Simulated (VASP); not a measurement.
# YVO4 (I4_1/a) in VASP: further runs, part 2 of 2

VASP 6.6.1. Earlier steps stand in the parts before.

### 3 Single point, PBEsol

This run uses another cell than the first one, of 10.69 Å³/atom, 0.920 times its volume.

Contents of INCAR:

```
ALGO = Fast
EDIFF = 1E-6
ENCUT = 520
GGA = PS
ISIF = 2
ISMEAR = 0
LASPH = T
LCHARG = T
LELF = T
LREAL = F
LVHAR = T
LWAVE = F
NBANDS = 60
NELM = 100
PREC = Accurate
SIGMA = 0.05
```

Contents of KPOINTS:

```
k-points
0
Gamma
  8 8 8
```

Contents of POSCAR:

```
YVO4
1.0
   -2.4420252753      2.4420252753      5.3782409579
    2.4420252753     -2.4420252753      5.3782409579
    2.4420252753      2.4420252753     -5.3782409579
Y V O
2 2 8
Direct
    0.2500000000      0.7500000000      0.5000000000
    0.5000000000      0.5000000000      0.0000000000
    0.7500000000      0.2500000000      0.5000000000
    0.0000000000      0.0000000000      0.0000000000
    0.5808650869      0.4873414189      0.4001183784
    0.0872230405      0.1807467085      0.5998816216
    0.9307467085      0.8308650869      0.5935236680
    0.2373414189      0.3372230405      0.4064763320
    0.1691349131      0.7626585811      0.0998816216
    0.6627769595      0.0692532915      0.9001183784
    0.8192532915      0.4191349131      0.9064763320
    0.5126585811      0.9127769595      0.0935236680
```

Potentials or basis: VASP PAW PBE potentials, release 64 (Y_sv, V_sv, O).

Started as:

```sh
$ cat potpaw_PBE.64/Y_sv/POTCAR potpaw_PBE.64/V_sv/POTCAR potpaw_PBE.64/O/POTCAR > POTCAR
$ mpirun -np 1 vasp_std > vasp.out
```

OUTCAR:

```text
EDIFF = 1E-6
   ENCUT = 520
   GGA = PS
   ISIF = 2
   ISMEAR = 0
   LASPH = T
   LREAL = F
   NELM = 100
   PREC = Accurate

 ion  position               nearest neighbor table
   1  0.250  0.750  0.500-   5 2.27  11 2.27   6 2.27  12 2.27  10 2.28   8 2.28   7 2.28   9 2.28
                             3 3.45   3 3.45   3 3.45   3 3.45   2 3.63   4 3.63   2 3.63   4 3.63
   2  0.500  0.500  0.000-   9 2.27   7 2.27  10 2.27   8 2.27  12 2.28   6 2.28  11 2.28   5 2.28
                             4 3.45   4 3.45   4 3.45   4 3.45   1 3.63   3 3.63   1 3.63   3 3.63
   3  0.750  0.250  0.500-  11 1.70   5 1.70   6 1.70  12 1.70   1 3.45   1 3.45   1 3.45   1 3.45
                             2 3.63   2 3.63   2 3.63   2 3.63
   4  0.000  0.000  0.000-   7 1.70   9 1.70   8 1.70  10 1.70   2 3.45   2 3.45   2 3.45   2 3.45
                             1 3.63   1 3.63   1 3.63   1 3.63
   5  0.581  0.487  0.400-   3 1.70   1 2.27   2 2.28
   6  0.087  0.181  0.600-   3 1.70   1 2.27   2 2.28
   7  0.931  0.831  0.594-   4 1.70   2 2.27   1 2.28
   8  0.237  0.337  0.406-   4 1.70   2 2.27   1 2.28
   9  0.169  0.763  0.100-   4 1.70   2 2.27   1 2.28
  10  0.663  0.069  0.900-   4 1.70   2 2.27   1 2.28
  11  0.819  0.419  0.906-   3 1.70   1 2.27   2 2.28
  12  0.513  0.913  0.094-   3 1.70   1 2.27   2 2.28

  LATTYP: Found a body centered tetragonal cell.
 ALAT       =     4.8840505506
 C/A-ratio  =     2.2023690796

  Lattice vectors:

 A1 = (  -2.4420252753,   2.4420252753,   5.3782409579)
 A2 = (   2.4420252753,  -2.4420252753,   5.3782409579)
 A3 = (   2.4420252753,   2.4420252753,  -5.3782409579)

Analysis of symmetry for initial positions (statically):
=====================================================================
 Subroutine PRICEL returns:
 Original cell was already a primitive cell.

 Routine SETGRP: Setting up the symmetry group for a
 body centered tetragonal supercell.

[... 171 lines left out ...]
 non-spin polarized calculation
 RMM-DIIS sequential band-by-band and
 Gauss-broadening in eV      SIGMA  =   0.05
  energy-cutoff  :      520.00
  volume of cell :      128.29
 maximum number of plane-waves:      3474
   NGX = 23   NGY = 23   NGZ = 23

 number of electron      95.9999993 magnetization

 Free energy of the ion-electron system (eV)
  ---------------------------------------------------
  ext. energy  EPLUGINS =         0.00000000
  ---------------------------------------------------
  free energy    TOTEN  =      -110.72905432 eV

  energy without entropy =     -110.72905432  energy(sigma->0) =     -110.72905432

 E-fermi :   3.8083     XC(G=0): -11.8210

 val. band max:        3.5840997567   @ k =   0.0000   0.0000   0.0000
 cond. band min:       6.3935364563   @ k =   0.0000   0.0000   0.0000
 fundamental gap:      2.8094366996
 Fermi energy:         3.8083162440

 k-point     1 :       0.0000    0.0000    0.0000
  band No.  band energies     occupation
      1     -60.1745      2.00000
      2     -60.1721      2.00000
      3     -35.8043      2.00000
      4     -35.7421      2.00000
      5     -34.2771      2.00000
      6     -34.2771      2.00000
[... 1501 lines left out ...]
     59      10.5623      0.00000
     60      10.6077      0.00000

 [... further k-points ...]

------------------------ aborting loop because EDIFF is reached ----------------------------------------

  FORCE on cell =-STRESS in cart. coord.  units (eV):
  Direction    XX          YY          ZZ          XY          YZ          ZX
  --------------------------------------------------------------------------------------
  -------------------------------------------------------------------------------------
  Total       12.8594816     12.8594816     12.5723217      0.0000002     -0.0000000      0.0000000
  in kB      160.5955427    160.5955427    157.0093482      0.0000029     -0.0000000      0.0000000
  external PRESSURE =     159.4001445 kB  Pullay stress =       0.0000000 kB

 VOLUME and BASIS-vectors are now :
 -----------------------------------------------------------------------------
  energy-cutoff  :      520.00
  volume of cell :      128.29
      direct lattice vectors                 reciprocal lattice vectors
    -2.442025275  2.442025275  5.378240958     0.000000000  0.204748086  0.092967199
     2.442025275 -2.442025275  5.378240958     0.204748086  0.000000000  0.092967199
     2.442025275  2.442025275 -5.378240958     0.204748086  0.204748086  0.000000000

 POSITION                                       TOTAL-FORCE (eV/Angst)
 -----------------------------------------------------------------------------------
      2.44203      0.00000      2.68912        -0.000000     -0.000000     -0.000000
      0.00000      0.00000      5.37824        -0.000000     -0.000000     -0.000000
      0.00000      2.44203      2.68912        -0.000000     -0.000000     -0.000000
      0.00000      0.00000      0.00000        -0.000000     -0.000000     -0.000000
      0.74871      1.20549      3.59314         0.056967     -0.093096      0.072118
      1.69331      1.23654     -1.78510        -0.056967      0.093096      0.072118
      1.20549      1.69331      6.28226        -0.093096     -0.056967      0.072118
      1.23654      0.74871      0.90402         0.093096      0.056967      0.072118
      1.69331     -1.20549      4.47422        -0.056967      0.093096     -0.072118
      0.74871      3.64751     -0.90402         0.056967     -0.093096     -0.072118
      1.23654      3.19074      1.78510         0.093096      0.056967     -0.072118
      1.20549     -0.74871      7.16334        -0.093096     -0.056967     -0.072118
 -----------------------------------------------------------------------------------
    total drift:                                0.000000     -0.000000      0.000000

  FREE ENERGIE OF THE ION-ELECTRON SYSTEM (eV)
  ---------------------------------------------------
  free  energy   TOTEN  =      -110.7290543191 eV

  energy  without entropy=     -110.7290543191  energy(sigma->0) =     -110.72905432
```

OSZICAR:

```text
N       E                     dE             d eps       ncg     rms          rms(c)
DAV:   1     0.104918929075E+04    0.10492E+04   -0.52104E+04  9360   0.170E+03
DAV:   2    -0.290991199415E+02   -0.10783E+04   -0.10182E+04 10368   0.492E+02
DAV:   3    -0.135096957594E+03   -0.10600E+03   -0.10510E+03 11148   0.154E+02
[... 14 lines left out ...]
RMM:  18    -0.110729048569E+03    0.76218E-05   -0.17609E-04 15447   0.522E-02    0.380E-02
RMM:  19    -0.110729053471E+03   -0.49023E-05   -0.59339E-05 15748   0.235E-02    0.265E-02
RMM:  20    -0.110729053486E+03   -0.15081E-07   -0.30028E-05 15137   0.152E-02    0.963E-03
RMM:  21    -0.110729054197E+03   -0.71135E-06   -0.12689E-05 13397   0.902E-03    0.396E-03
RMM:  22    -0.110729054319E+03   -0.12183E-06   -0.42465E-06 10825   0.590E-03
   1 F= -.11072905E+03 E0= -.11072905E+03  d E =-.459303E-12
```

stdout:

```text
POSCAR found type information on POSCAR Y V O
 POSCAR found :  3 types and      12 ions
 scaLAPACK will be used
 -----------------------------------------------------------------------------
|                                                                             |
|                                                                             |
[... 34 lines left out ...]
WARNING in EDDRMM: call to ZHEGV failed, returncode =   6  3     21
WARNING in EDDRMM: call to ZHEGV failed, returncode =   6  3     12
WARNING in EDDRMM: call to ZHEGV failed, returncode =   6  3     48
WARNING in EDDRMM: call to ZHEGV failed, returncode =   6  3     40
WARNING in EDDRMM: call to ZHEGV failed, returncode =   6  3     30
WARNING in EDDRMM: call to ZHEGV failed, returncode =   6  3     46
WARNING in EDDRMM: call to ZHEGV failed, returncode =   6  3     27
WARNING in EDDRMM: call to ZHEGV failed, returncode =   6  3     40
```

Wall time 15 min (1 thread of Intel Xeon 6975P-C (Granite Rapids), shared host); peak memory 0.66 GiB.

What came out:

| Item | Value |
| --- | --- |
| Free energy | -110.7291 eV |
| Pressure | 15.9 GPa |
| Largest force | 0.131 eV/Å |
| Band gap on the k mesh | 2.81 eV, direct |

Forces in eV/Å, atoms in the order of the input:
```
Y    0.000  0.000  0.000
Y    0.000  0.000  0.000
V    0.000  0.000  0.000
V    0.000  0.000  0.000
O    0.057 -0.093  0.072
O   -0.057  0.093  0.072
O   -0.093 -0.057  0.072
O    0.093  0.057  0.072
O   -0.057  0.093 -0.072
O    0.057 -0.093 -0.072
O    0.093  0.057 -0.072
O   -0.093 -0.057 -0.072
```

Levels at points of the mesh, in eV from the valence-band top:
| k point | band 45 | band 46 | band 47 | band 48 | band 49 | band 50 | band 51 | band 52 |
| --- | --- | --- | --- | --- | --- | --- | --- | --- |
| (0.00, 0.00, 0.00) | -0.89 | -0.44 | 0.00 | 0.00 | 2.81 | 3.09 | 3.30 | 3.46 |
| (0.50, 0.00, 0.00) | -0.79 | -0.71 | -0.42 | -0.33 | 3.17 | 3.23 | 3.36 | 3.58 |
| (0.50, 0.50, 0.00) | -0.67 | -0.67 | -0.59 | -0.59 | 2.92 | 2.92 | 3.60 | 3.60 |
| (0.50, 0.50, 0.50) | -0.60 | -0.60 | -0.07 | -0.07 | 2.83 | 2.83 | 3.23 | 3.23 |

Caveat: so large a pressure means that the cell lies far from this level's equilibrium, or that cutoff or potentials fall short; the potentials were made for another functional, which shifts forces and pressure. A k mesh can miss the band edges.
